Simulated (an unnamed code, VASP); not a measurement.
# LaB8: VASP beside the unnamed code, part 2 of 2

One calculation is typed for both programs; each brings its own data sets and cutoff. How far apart do they land?  The structure shown is the end of the VASP relaxation below.

VASP 6.6.1 and the unnamed code.

So far: Set-up; VASP: relaxation, PBE.

### 3. The unnamed code: single point, PBE

Level of this step: the unnamed code beside VASP: Kohn-Sham DFT, plane waves, PBE (unnamed code).

The unnamed code runs on its default PAW (the set named soft_2) files.

The same cell, functional, mesh and smearing now go to the unnamed code, which takes its cutoff from its data sets.

Input file input.yaml:

```yaml
crystal:
  lattice:
    - [-4.15416562, 4.15416562, 4.15416562]
    - [4.15416562, -4.15416562, 4.15416562]
    - [4.15416562, 4.15416562, -4.15416562]
  atoms:
    - { symbol: La, position: [0.50031044, 0.49996415, 0.00028774] }
    - { symbol: La, position: [0.50075952, 0.9993534, 0.49983959] }
    - { symbol: La, position: [0.00054283, 0.49942381, 0.4998633] }
    - { symbol: B, position: [0.65046215, 0.65110426, 0.50274381] }
    - { symbol: B, position: [0.14826183, 0.14763662, 0.49695432] }
    - { symbol: B, position: [0.14797026, 0.65011583, 0.00016728] }
    - { symbol: B, position: [0.64971573, 0.14762608, 0.99930151] }
    - { symbol: B, position: [0.34966263, 0.3491744, 0.49768767] }
    - { symbol: B, position: [0.85131726, 0.85164108, 0.50175845] }
    - { symbol: B, position: [0.85124033, 0.34804434, 0.99906671] }
    - { symbol: B, position: [0.34845476, 0.85200331, 0.00038812] }
    - { symbol: B, position: [0.65132727, 0.50347709, 0.6515187] }
    - { symbol: B, position: [0.14719303, 0.99912687, 0.64988451] }
    - { symbol: B, position: [0.14748155, 0.49587662, 0.14754158] }
    - { symbol: B, position: [0.65010839, 0.99991805, 0.1476022] }
    - { symbol: B, position: [0.50242473, 0.65098655, 0.65097475] }
    - { symbol: B, position: [0.999383, 0.14737483, 0.64979057] }
    - { symbol: B, position: [0.9999247, 0.64970402, 0.14785656] }
    - { symbol: B, position: [0.49698146, 0.14826887, 0.14837737] }
    - { symbol: B, position: [0.34864319, 0.49649019, 0.34898982] }
    - { symbol: B, position: [0.85177376, 0.99962866, 0.34798389] }
    - { symbol: B, position: [0.85200118, 0.50258906, 0.85192239] }
    - { symbol: B, position: [0.34798687, 0.99988102, 0.85188555] }
    - { symbol: B, position: [0.49788927, 0.34976206, 0.34997527] }
    - { symbol: B, position: [0.99949536, 0.85121361, 0.34817716] }
    - { symbol: B, position: [0.99970655, 0.34854468, 0.8514201] }
    - { symbol: B, position: [0.50116496, 0.85145184, 0.85164132] }
hamiltonian:
  xc: pbe
  pseudopotentials: { kind: paw }
kpoints:
  mp_grid: { grid: [3, 3, 3] }
scf:
  occupations: { method: methfessel_paxton, width: 0.15 }
  n_extra_bands: 10
output:
  forces: true
  eigenvalues: true
```

The run is started by

```bash
dft run input.yaml --threads 8 --pin off --max-ram 18432MiB --backend cpu --events-out ev --progress --plain --runs-dir out
```

Numbers of over 12 decimals in the logs are rounded to 6 here.

Output:

```text
scf.n_extra_bands = 10 over 53 filled bands (N_el = 105.0): the run solves 63 bands
Engine: dft, aarch64-unknown-linux-gnu
Pseudopotentials: kind: paw
Pseudopotential: La, paw, valence charge 11, recommended cutoff 420 eV (normal), La.paw
Pseudopotential: B, paw, valence charge 3, recommended cutoff 420 eV (normal), B.paw
Functional definition: PBE
  parameter kappa = 0.804
  parameter beta = 0.066725
  exchange = pbe_x(kappa = kappa, mu = beta*pi^2/3)
  correlation = pbe_c(beta = beta)
Crystal: 27 atoms, lattice volume = 286.755 Å³
Basis set: ecut = 420 eV, 5481 PW (Γ), exchange–correlation on 100×100×100 points (8 copies of the dense FFT grid, shifted against one another)
Bands: 63, of which v1, the nominal top of the filled ones, is band 53 counted from 1 (52 counted from 0)
Symmetry: 1 space group operations
Space group: P1 (ITA 1), of the structure as read, at distance tolerance 6.6e-5 Å
k-points: 14 of 27 (time reversal used)
Non-local potential: La, projectors of the file, l = 0: 3, l = 1: 2, l = 2: 2, l = 3: 3
Non-local potential: B, projectors of the file, l = 0: 2, l = 1: 2, l = 2: 1
PAW form: soft (Blöchl's): semilocal exchange-correlation on the pseudo side does not see the compensation charge
PAW one-centre angular grid: La, 590 points (default); XC on 64 Gauss nodes
PAW one-centre angular grid: B, 110 points (default); XC on 64 Gauss nodes
Initial density: superposition of atomic densities (neutral atoms: chi_scale 0, normalization atom), corrected by the library's trained network
Initial wavefunctions: pseudopotential atomic-orbital guess
Functional: x = pbe(κ = 0.804, μ = 0.219515), c = pbe(β = 0.066725)
SCF iter   1: F=—  HF=-22503.862397 eV  |F-HF|=—  |Δ(HF+E_count)|=         —  Δρ=5.57e-3  dr2=2.16e-1  ethr=1.77e-3  ⟨swp⟩=5.9  Hψ=4489  notcnv=0
preconditioner: auto → LDOS  [insulator: Δε(μ)=0.349 eV  Ē_g=9.493 eV  σ=0.150 eV  W_gap=0.72  n_scr=54 (ndim 8)  ℏωp=21.8 eV  f_vac=0.029  D(μ)=2.47/eV (n_scr^D=12)  ε∞_Penn≈6.3  β→1.0]
SCF iter   2: F=—  HF=-22503.848984 eV  |F-HF|=—  |Δ(HF+E_count)|=   1.34e-2  S|Δr|=    0.00e0  Δρ=5.54e-3  dr2=1.86e-1  ethr=2.05e-4  ⟨swp⟩=4.2  Hψ=2041  notcnv=0  defer=48
SCF iter   3: F=—  HF=-22503.801107 eV  |F-HF|=—  |Δ(HF+E_count)|=   4.79e-2  S|Δr|=    0.00e0  Δρ=6.26e-4  dr2=1.29e-3  ethr=1.77e-4  ⟨swp⟩=3.9  Hψ=1567  notcnv=0  defer=48
SCF iter   4: F=—  HF=-22503.801296 eV  |F-HF|=—  |Δ(HF+E_count)|=   1.90e-4  S|Δr|=    0.00e0  Δρ=1.84e-4  dr2=1.24e-4  ethr=1.23e-6  ⟨swp⟩=3.1  Hψ=1801  notcnv=0  defer=42
SCF iter   5: F=—  HF=-22503.801314 eV  |F-HF|=—  |Δ(HF+E_count)|=   1.78e-5  S|Δr|=    0.00e0  Δρ=4.13e-5  dr2=5.56e-6  ethr=1.18e-7  ⟨swp⟩=2.0  Hψ=1399  notcnv=0  defer=42
SCF iter   6: F=—  HF=-22503.801174 eV  |F-HF|=—  |Δ(HF+E_count)|=   1.40e-4  S|Δr|=    0.00e0  Δρ=1.43e-5  dr2=5.70e-7  ethr=5.30e-9  ⟨swp⟩=2.0  Hψ=1598  notcnv=0  defer=42
SCF iter   7: F=-22503.801174 eV  HF=-22503.801174 eV  |F-HF|=2.06e-8  |Δ(HF+E_count)|=   5.59e-7  S|Δr|=    0.00e0  Δρ=3.93e-6  dr2=7.43e-8  ethr=9.52e-11  ⟨swp⟩=17.1  Hψ=5183  notcnv=0
SCF 1 converged in 7 iterations: F = -22503.801174 eV  dr2 = 7.43e-8
  greatest PAW one-centre occupation: 0.971 electrons in one spin orbital (limit 2), on the La atom at site 2 (counted from 0), in its partial waves of l = 0
SCF converged after 7 iterations
Stability not checked: this state was not tested for a lower state beside it, because cold or Methfessel-Paxton smearing, or corrected tetrahedra, fill the levels in a way that the test cannot read (fill_not_monotonic; see scf.lower_state_search)
Free energy (F): -22503.801174 eV
Harris-Foulkes:  -22503.801174 eV  (|F-HF|=2.06e-8)
Internal energy: -22503.798355 eV  (E = F + TS)
E sigma→0 (E₀):  -22503.800469 eV
Entropy (-TS):   -0.002819 eV (-0.104 meV/atom)
Fermi energy:    9.633296 eV
--- Per-component energies (eV) ---
  E_band       = 36.051755
  E_kinetic    = 1767.845264
  E_local      = -2002.106666  (includes V_loc(G=0)·N_el)
  E_nonlocal   = 566.777714
  E_hartree    = 665.093641
  E_xc         = -1196.570148
  E_vxc        = -1367.147125  (∫ρ·V_xc dr)
  E_paw        = -18139.652974  (= ΣΔE_a)
  E_vpaw       = -259.504638  (= ΣTr[D̂ρ^β])
  E_aug_tail   = -0.000067  (compensation charges beyond the density's cutoff)
  E_ewald      = -4165.185119
  E_smearing   = -0.002819  (= −TS)
  E_closure    = -0.000000  (closes the sum)
  Σ components = -22503.801174   (vs F -22503.801174, Δ=0.00e0)
--- Forces (eV/Å), atoms counted from 1 ---
  atom   1  La    -0.01040974    -0.01669888    -0.00566769
  atom   2  La     0.03191253    -0.02241814    -0.01443056
  atom   3  La     0.01532047    -0.02388520    -0.01034559
  atom   4  B     -0.00793791     0.00290105    -0.02311088
  atom   5  B      0.00148752    -0.01467401    -0.04562431
  atom   6  B     -0.00136717    -0.00730048    -0.00737175
  atom   7  B     -0.00540734     0.00373135    -0.04063306
  atom   8  B      0.00499197    -0.00314458     0.01972611
  atom   9  B     -0.00411515     0.00291891     0.00167979
  atom  10  B      0.02410221    -0.00492859     0.03378822
  atom  11  B     -0.02383671     0.01084607     0.04020429
  atom  12  B     -0.01118361    -0.05851229    -0.00645206
  atom  13  B      0.01774749    -0.01525973     0.01223060
  atom  14  B      0.01157729    -0.02695463     0.01056779
  atom  15  B     -0.01299853    -0.00020264     0.00148397
  atom  16  B     -0.04527671    -0.00443292    -0.01435644
  atom  17  B     -0.01095826     0.00034262     0.02658201
  atom  18  B      0.00793913    -0.01988625    -0.00942689
  atom  19  B     -0.04379186    -0.00858126     0.00670766
  atom  20  B      0.01086362     0.05554144     0.01735466
  atom  21  B      0.02221463     0.03771071    -0.00783193
  atom  22  B     -0.00598583     0.03467705    -0.00857473
  atom  23  B     -0.01875854     0.05355395     0.00420410
  atom  24  B      0.00237854    -0.00508866    -0.01210493
  atom  25  B      0.04042613     0.03382480    -0.00186456
  atom  26  B      0.00128121    -0.01352716     0.00030055
  atom  27  B      0.00964542     0.00937399     0.03270116
  max |Σ_I F_I| component: 2.64e-4 eV/Å
--- Band table (eV; the first three rows and the last of 14) ---
  k-point 0: bands = [... 49 lower, 8.7425, 8.7459, 8.7481, 10.5121, 10.5134, 10.5164, 10.9940, 10.9944, ... 6 higher]
  k-point 1: bands = [... 49 lower, 7.7378, 7.8409, 8.5134, 10.2461, 10.3598, 10.6425, 10.8464, 11.0282, ... 6 higher]
  k-point 2: bands = [... 49 lower, 7.7298, 7.8439, 8.5153, 10.2457, 10.3578, 10.6409, 10.8455, 11.0271, ... 6 higher]
  k-point 13: bands = [... 49 lower, 7.9765, 8.2200, 8.4897, 8.9867, 9.3248, 9.6799, 11.1299, 11.1301, ... 6 higher]
```

Wall time 8.9 s (8 threads of Arm Neoverse N1, shared host); peak memory 1.1 GiB.

### 4. Side by side

Known differences besides the PAW data sets themselves: the cutoff is 420 eV in the unnamed code and 320 eV in VASP (PREC = Normal, projectors in real space). Total energies have different zeros and are not compared.

At this near-relaxed geometry the largest component of a force difference is 29 meV/Å.

### 5. Further runs

The difference is large enough to ask for its cause, so further runs change the set-up of one program at a time, as the table lists.

```
                                    run  r.m.s. force difference (meV/Å)
                               as above                               15
The unnamed code's larger PAW set (cutoff 760 eV)                               14
```

The further unnamed-code run took 28 s on 8 threads of Arm Neoverse N1, shared host.

### 6. Results

```
r.m.s. force difference (single point, PBE) : 15 meV/Å
```

What this shows: The r.m.s. force difference is 15 meV/Å (single point, PBE), beyond the 12 meV/Å picked in this series as the mark of a large difference. For single point, PBE: no further run halves the r.m.s. force difference; only the unnamed code's side was varied. 1 further run on this material is not shown. How closely two codes agree says nothing of how well the functional describes the real material.

[Lines on the potential files, build, host, timing and source positions are cut from VASP's logs without a mark.]

[Logs are printed without paths, hosts, clocks, repeated set-up lines and the standing remarks that a program may print on its own settings, such as how far it seeks lower states.]

[Hosts, paths, dates, database ids (printed as entryN), source tags and the programs' standing remarks are cut or masked in the printed files.]
